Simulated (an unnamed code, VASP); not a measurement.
# Cross-check of InCl3 between VASP and the unnamed code, part 2 of 2

Aim: how closely do two programs agree when they are given the same cell, functional and k mesh? The two relaxations start from unlike cells of this crystal (the structure described is the unnamed code's start), so only their ends are compared.

VASP 6.6.1 and the unnamed code.

So far: Set-up; VASP: relaxation of cell and atoms, PBEsol with D3(BJ).

**3. The unnamed code: relaxation of cell and atoms, PBEsol with D3(BJ)**

Level of this step: the unnamed code beside VASP: Kohn-Sham DFT, plane waves, PBEsol with D3(BJ) (unnamed code).

The unnamed code runs on its default PAW (the set named soft_2) files.

Its own start cell and the same functional, mesh and smearing now go to the unnamed code.

input.yaml

```yaml
crystal:
  lattice:
    - [9.5886843364, 0.0, 0.0]
    - [-4.7943421682, 8.3040442242, 0.0]
    - [0.0, 0.0, 3.4114467418]
  atoms:
    - { symbol: In, position: [0.66666667, 0.33333333, 0.25] }
    - { symbol: In, position: [0.33333333, 0.66666667, 0.75] }
    - { symbol: Cl, position: [0.78183749, 0.21816251, 0.75] }
    - { symbol: Cl, position: [0.43632502, 0.21816251, 0.75] }
    - { symbol: Cl, position: [0.78183749, 0.56367498, 0.75] }
    - { symbol: Cl, position: [0.21816251, 0.78183749, 0.25] }
    - { symbol: Cl, position: [0.56367498, 0.78183749, 0.25] }
    - { symbol: Cl, position: [0.21816251, 0.43632502, 0.25] }
kpoints:
  mp_grid: { grid: [3, 3, 6] }
hamiltonian:
  xc: pbesol
  dispersion: d3bj
scf:
  occupations: { method: gaussian, width: 0.02 }
output:
  forces: true
  stress: true
  eigenvalues: true
  write_density: true
  write_potential: true
  elf: true
  volumetric_format: npy
basis:
  ecutwfc: 420.0
relax:
  adjacent_minimum: "off"
  f_tol: 0.005
  max_steps: 60
  cell: { stress_tol: 0.03 }
```

On the command line:

```bash
> dft run input.yaml --threads 4 --pin off --max-ram 16384MiB --backend cpu --events-out ev --progress --plain --runs-dir out
```

Numbers of over 12 decimals in the logs are rounded to 6 here.

The log of the run:

```text
Engine: dft, aarch64-unknown-linux-gnu
Pseudopotentials: kind: paw
Pseudopotential: In, paw, valence charge 13, recommended cutoff 420 eV (normal), In.paw
Pseudopotential: Cl, paw, valence charge 7, recommended cutoff 420 eV (normal), Cl.paw
Functional definition: PBEsol
  exchange = pbesol_x
  correlation = pbesol_c
Crystal: 8 atoms, lattice volume = 271.636 Å³
Basis set: ecut = 420 eV, 5297 PW (Γ), exchange–correlation on 144×144×48 points (8 copies of the dense FFT grid, shifted against one another)
Bands: 42, of which v1, the nominal top of the filled ones, is band 34 counted from 1 (33 counted from 0)
Symmetry: 24 space group operations
Space group: P63/mmc (ITA 194), of the structure as read, at distance tolerance 6.5e-5 Å
k-points: 12 of 54
Non-local potential: In, projectors of the file, l = 0: 2, l = 1: 2, l = 2: 2, l = 3: 2
Non-local potential: Cl, projectors of the file, l = 0: 2, l = 1: 2, l = 2: 2
PAW form: soft (Blöchl's): semilocal exchange-correlation on the pseudo side does not see the compensation charge
PAW frozen core: In, regenerated for the run's functional, and the local potential with it (the file was generated under x = pbe(κ = 0.804, μ = 0.219515), c = pbe(β = 0.066725))
PAW frozen core: Cl, regenerated for the run's functional, and the local potential with it (the file was generated under x = pbe(κ = 0.804, μ = 0.219515), c = pbe(β = 0.066725))
PAW one-centre angular grid: In, 590 points (default); XC on 64 Gauss nodes
PAW one-centre angular grid: Cl, 110 points (default); XC on 64 Gauss nodes
Initial density: superposition of atomic densities (neutral atoms: chi_scale 0, normalization atom), corrected by the library's trained network
Initial wavefunctions: pseudopotential atomic-orbital guess
Functional: x = pbesol(κ = 0.804, μ = 0.123457), c = pbesol(β = 0.046)
SCF iter   1: F=—  HF=-17424.688254 eV  |F-HF|=—  |Δ(HF+E_count)|=         —  Δρ=3.30e-3  dr2=3.14e-2  ethr=1.77e-3  ⟨swp⟩=8.0  Hψ=2209  notcnv=0
preconditioner: auto → Resta (q_TF=auto, 2.166 Å⁻¹)  ε∞=3.0  [insulator: Δε(μ)=2.966 eV  Ē_g=13.270 eV  σ=0.020 eV  W_gap=1.00  n_scr=44 (ndim 8)  ℏωp=18.6 eV  f_vac=0.259  D(μ)=0.00/eV (n_scr^D=0)  ε∞_Penn≈3.0  vacuum switching on, ρ_ref=1.3e-2 e/Å³]
SCF iter   2: F=—  HF=-17424.681322 eV  |F-HF|=—  |Δ(HF+E_count)|=   6.93e-3  Δρ=1.26e-3  dr2=3.91e-3  ethr=4.61e-5  ⟨swp⟩=2.9  Hψ=1011  notcnv=0  defer=19
SCF iter   3: F=—  HF=-17424.681076 eV  |F-HF|=—  |Δ(HF+E_count)|=   2.46e-4  Δρ=2.87e-4  dr2=1.41e-4  ethr=5.74e-6  ⟨swp⟩=2.2  Hψ=935  notcnv=0  defer=19
SCF iter   4: F=—  HF=-17424.681131 eV  |F-HF|=—  |Δ(HF+E_count)|=   5.54e-5  Δρ=7.18e-5  dr2=1.37e-5  ethr=2.08e-7  ⟨swp⟩=2.3  Hψ=879  notcnv=0  defer=19
SCF iter   5: F=—  HF=-17424.681092 eV  |F-HF|=—  |Δ(HF+E_count)|=   3.94e-5  Δρ=1.57e-5  dr2=9.04e-7  ethr=2.01e-8  ⟨swp⟩=2.2  Hψ=805  notcnv=0  defer=19
SCF iter   6: F=—  HF=-17424.681093 eV  |F-HF|=—  |Δ(HF+E_count)|=   8.02e-7  Δρ=6.14e-6  dr2=1.66e-7  ethr=1.47e-10  ⟨swp⟩=15.5  Hψ=4073  notcnv=0
SCF iter   7: F=-17424.681093 eV  HF=-17424.681093 eV  |F-HF|=6.28e-9  |Δ(HF+E_count)|=   1.78e-9  Δρ=1.48e-6  dr2=9.73e-9  ethr=1.47e-10  ⟨swp⟩=8.4  Hψ=3251  notcnv=0
SCF 1 converged in 7 iterations: F = -17424.681093 eV  dr2 = 9.73e-9
  greatest PAW one-centre occupation: 0.986 electrons in one spin orbital (limit 2), on the In atom at site 1 (counted from 0), in its partial waves of l = 2
relax step   1: F+E_penalty+E_count = -17424.68109264 eV  Δ(F+E_penalty+E_count) = +0.000e0 eV  max|allowed force component| = 1.088e-1 eV/Å  Δτ_max = 0.0000 Å  P = -1.118 GPa  Ω = 271.636 Å³  (7 SCF iters, dr2 threshold 1.00e-7 eV, accepted)
Crystal: 8 atoms, lattice volume = 253.028 Å³
Basis set: ecut = 420 eV, 4955 PW (Γ), exchange–correlation on 144×144×48 points (8 copies of the dense FFT grid, shifted against one another)
Initial density: handed on by an earlier stage of this run
Initial wavefunctions: those handed on with the density
iter 1 solved again at ethr=1.48e-4 eV; its pass at ethr=3.10e-3 eV (dr2=1.01e-1 eV) is discarded
SCF iter   1: F=—  HF=-17424.764324 eV  |F-HF|=—  |Δ(HF+E_count)|=         —  Δρ=3.85e-3  dr2=1.01e-1  ethr=1.48e-4  ⟨swp⟩=2.6  Hψ=2496  notcnv=0
preconditioner: auto → Resta (q_TF=auto, 2.192 Å⁻¹)  ε∞=3.0  [insulator: Δε(μ)=2.983 eV  Ē_g=13.476 eV  σ=0.020 eV  W_gap=1.00  n_scr=44 (ndim 8)  ℏωp=19.2 eV  f_vac=0.217  D(μ)=0.00/eV (n_scr^D=0)  ε∞_Penn≈3.0]
SCF iter   2: F=—  HF=-17424.737107 eV  |F-HF|=—  |Δ(HF+E_count)|=   2.72e-2  Δρ=1.48e-3  dr2=8.69e-3  ethr=1.48e-4  ⟨swp⟩=3.1  Hψ=851  notcnv=0
SCF iter   3: F=—  HF=-17424.734854 eV  |F-HF|=—  |Δ(HF+E_count)|=   2.25e-3  Δρ=5.35e-4  dr2=1.12e-3  ethr=1.28e-5  ⟨swp⟩=2.2  Hψ=789  notcnv=0
SCF iter   4: F=—  HF=-17424.734664 eV  |F-HF|=—  |Δ(HF+E_count)|=   1.91e-4  Δρ=1.04e-4  dr2=1.03e-4  ethr=1.65e-6  ⟨swp⟩=2.6  Hψ=891  notcnv=0
[...]
Basis set: ecut = 420 eV, 4397 PW (Γ), exchange–correlation on 120×120×48 points (8 copies of the dense FFT grid, shifted against one another)
Initial wavefunctions: pseudopotential atomic-orbital guess (no wavefunctions were taken with the density)
iter 1 solved again at ethr=3.41e-7 eV; its pass at ethr=3.10e-3 eV (dr2=2.32e-4 eV) is discarded
SCF iter   1: F=—  HF=-17424.815818 eV  |F-HF|=—  |Δ(HF+E_count)|=         —  Δρ=1.52e-4  dr2=8.03e-6  ethr=3.41e-7  ⟨swp⟩=3.4  Hψ=3716  notcnv=0
preconditioner: auto → Resta (q_TF=auto, 2.235 Å⁻¹)  ε∞=3.3  [insulator: Δε(μ)=2.769 eV  Ē_g=13.443 eV  σ=0.020 eV  W_gap=1.00  n_scr=44 (ndim 8)  ℏωp=20.4 eV  f_vac=0.157  D(μ)=0.00/eV (n_scr^D=0)  ε∞_Penn≈3.3]
SCF iter   2: F=—  HF=-17424.815818 eV  |F-HF|=—  |Δ(HF+E_count)|=   8.80e-7  Δρ=7.43e-5  dr2=1.93e-6  ethr=1.18e-8  ⟨swp⟩=2.1  Hψ=780  notcnv=0
SCF iter   3: F=—  HF=-17424.815977 eV  |F-HF|=—  |Δ(HF+E_count)|=   1.58e-4  Δρ=1.41e-5  dr2=9.74e-8  ethr=2.84e-9  ⟨swp⟩=2.4  Hψ=813  notcnv=0
SCF iter   4: F=—  HF=-17424.815977 eV  |F-HF|=—  |Δ(HF+E_count)|=   7.47e-8  Δρ=1.02e-6  dr2=2.07e-9  ethr=1.43e-10  ⟨swp⟩=2.5  Hψ=877  notcnv=0
SCF iter   5: F=—  HF=-17424.815977 eV  |F-HF|=—  |Δ(HF+E_count)|=  2.55e-10  Δρ=2.30e-7  dr2=9.41e-11  ethr=3.04e-12  ⟨swp⟩=2.5  Hψ=879  notcnv=0
SCF iter   6: F=-17424.815977 eV  HF=-17424.815977 eV  |F-HF|=7.28e-12  |Δ(HF+E_count)|=  1.82e-11  Δρ=5.96e-8  dr2=1.01e-11  ethr=1.00e-12  ⟨swp⟩=6.2  Hψ=2409  notcnv=0
SCF 7 converged in 6 iterations: F = -17424.815977 eV  dr2 = 1.01e-11
relax step   7: F+E_penalty+E_count = -17424.81597669 eV  Δ(F+E_penalty+E_count) = +3.705e-3 eV  max|allowed force component| = 2.928e-4 eV/Å  Δτ_max = 0.0000 Å  P = +0.002 GPa  Ω = 224.858 Å³  stress off target by 6.50e-3 GPa  SCF on the basis re-selected at this cell (its energy is not comparable with the rows above)  (6 SCF iters)
basis re-selected at this cell: Δ(F+E_penalty+E_count) = +3.705e-3 eV, ΔP = -0.005 GPa vs the last step (what re-selecting the basis moved, of the pressure what is left beyond the Pulay correction that the steps carried, after the strain that the cell walked since its last selection, with what the two solves' SCF thresholds leave and, on support functions, any second-order correction that the steps lacked; it is no measure of the basis error at this ecutwfc). The dense FFT grid was sized anew with the basis: this SCF ran on 60×60×24 points, the steps before it on 72×72×24, so part of this shift can come from that change (see relax.cell in the input reference). [rest of the remark cut]
WARN: The input density's exchange-correlation potential varies sharply where the density is thin. Do not read a vacuum level from v_tot or v_xc, or from such a field of the output density. On a cell that repeats whose density bears no net charge and no dipole along the vacuum's axis use v_es (v_loc + v_h of the components); under efield.dipole_correction with no amplitude use v_es + v_field, which holds any external [...]
SCF converged after 6 iterations
Free energy (F): -17424.815977 eV
Harris-Foulkes:  -17424.815977 eV  (|F-HF|=7.28e-12)
Internal energy: -17424.815977 eV  (E = F + TS)
E sigma→0 (E₀):  -17424.815977 eV
Fermi energy:    3.377312 eV
--- Per-component energies (eV) ---
  E_band       = -364.739904
  E_kinetic    = 1452.749525
  E_local      = -5813.580345  (includes V_loc(G=0)·N_el)
  E_nonlocal   = 916.720839
  E_hartree    = 2301.875420
  E_xc         = -1057.836073
  E_vxc        = -922.015982  (∫ρ·V_xc dr)
  E_paw        = -12027.371486  (= ΣΔE_a)
  E_vpaw       = -602.365434  (= ΣTr[D̂ρ^β])
  E_aug_tail   = 0.000616  (compensation charges beyond the density's cutoff)
  E_ewald      = -3196.980916
  E_disp       = -1.335955  (pairwise vdW)
  E_core_change = 0.942398  (= ΣΔE_core)
  E_smearing   = -0.000000  (= −TS)
  E_closure    = 0.000000  (closes the sum)
  Σ components = -17424.815977   (vs F -17424.815977, Δ=0.00e0)
--- Forces (eV/Å), atoms counted from 1 ---
  atom   1  In     0.00000000     0.00000000     0.00000000
  atom   2  In    -0.00000000    -0.00000000     0.00000000
  atom   3  Cl     0.00025360    -0.00014642     0.00000000
  atom   4  Cl    -0.00025360    -0.00014642     0.00000000
  atom   5  Cl     0.00000000     0.00029283     0.00000000
  atom   6  Cl    -0.00025360     0.00014642     0.00000000
  atom   7  Cl     0.00025360     0.00014642     0.00000000
  atom   8  Cl     0.00000000    -0.00029283     0.00000000
  max |Σ_I F_I| component: 6.88e-18 eV/Å
--- Stress (GPa, compression-positive) ---
       -0.000067       0.000000       0.000000
        0.000000      -0.000067       0.000000
        0.000000       0.000000       0.006500
  P = ⅓ Tr σ = 0.0021 GPa (0.021 kbar)
--- Band table (eV; the first three rows and the last of 12) ---
  k-point 0: bands = [... 30 lower, 1.4889, 1.5852, 1.5852, 1.9929, 4.8167, 5.6590, 8.4116, 8.4116, ... 4 higher]
  k-point 1: bands = [... 30 lower, 0.9573, 1.5071, 1.5071, 1.9686, 5.5845, 5.7152, 8.8231, 8.9917, ... 4 higher]
  k-point 2: bands = [... 30 lower, 1.0619, 1.4400, 1.4400, 1.8250, 5.0254, 5.5042, 8.4424, 8.4424, ... 4 higher]
  k-point 11: bands = [... 30 lower, 1.2925, 1.2925, 1.5383, 1.5383, 4.8053, 4.8053, 8.1133, 8.1133, ... 4 higher]
--- Relaxed structure (6 steps of the walk, 6 accepted, 1 SCFs on fresh bases) ---
  F+E_penalty+E_count = -17424.81597669 eV   max|allowed force component| = 2.928e-4 eV/Å   (the final SCF, on the basis selected at the relaxed cell)
  cell:  # Å, volume = 224.8576 Å³
    - [8.755597, 0.0, 0.0]
    - [-4.377799, 7.582570, 0.0]
    - [0.0, 0.0, 3.386924]
  atoms:
    - { symbol: In, position: [0.666667, 0.333333, 0.25] }
    - { symbol: In, position: [0.333333, 0.666667, 0.750000] }
    - { symbol: Cl, position: [0.791923, 0.208077, 0.750000] }
    - { symbol: Cl, position: [0.416154, 0.208077, 0.750000] }
    - { symbol: Cl, position: [0.791923, 0.583846, 0.750000] }
    - { symbol: Cl, position: [0.208077, 0.791923, 0.25] }
    - { symbol: Cl, position: [0.583846, 0.791923, 0.25] }
    - { symbol: Cl, position: [0.208077, 0.416154, 0.25] }
```

Run time: 21 s. Hardware: 4 threads of Arm Neoverse V1, shared host; peak memory 0.7 GiB.

Reading the cycles: dr2 is the Hartree energy of the density residual (eV), the measure of convergence; HF is the Harris–Foulkes estimate of the energy, which meets the free energy F at convergence.

**4. Comparison**

Known differences besides the potentials themselves: the cutoff is 420 eV in the unnamed code and 500 eV in VASP; the unnamed code makes its cores anew for this functional, VASP keeps those of its PBE data sets; the unnamed code adds a Pulay correction to the stress that steers its cell, VASP none. Total energies have different zeros and are not compared.

The two programs side by side:

```tsv
quantity	unnamed code	VASP	difference
volume (Å³)	224.86	223.34	+0.68 %
edge a after relaxation, in the typed setting (Å)	8.756	8.726	+0.34 %
edge c after relaxation, in the typed setting (Å)	3.387	3.387	-0.01 %
```

**5. Summary of results**

```
difference in volume (relaxation of cell and atoms, PBEsol with D3(BJ)) : 0.68 %
```

What this shows: The difference in volume is 0.68 % (relaxation of cell and atoms, PBEsol with D3(BJ)), within the 1.2 % picked in this series as the mark of a large difference, as far as the stopping tolerances let one tell. Such differences can come from data sets, numerical settings and the points named under the comparisons, not from the functional's error against experiment.

[Lines on the potential files, build, host, timing and source positions are cut from VASP's logs without a mark.]

[Logs are printed without paths, hosts, clocks, repeated set-up lines and the standing remarks that a program may print on its own settings, such as how far it seeks lower states.]

[Hosts, paths, dates, database ids (printed as entryN), source tags and the programs' standing remarks are cut or masked in the printed files.]

[VASP runs that did not converge can be left out without a line of their own.]
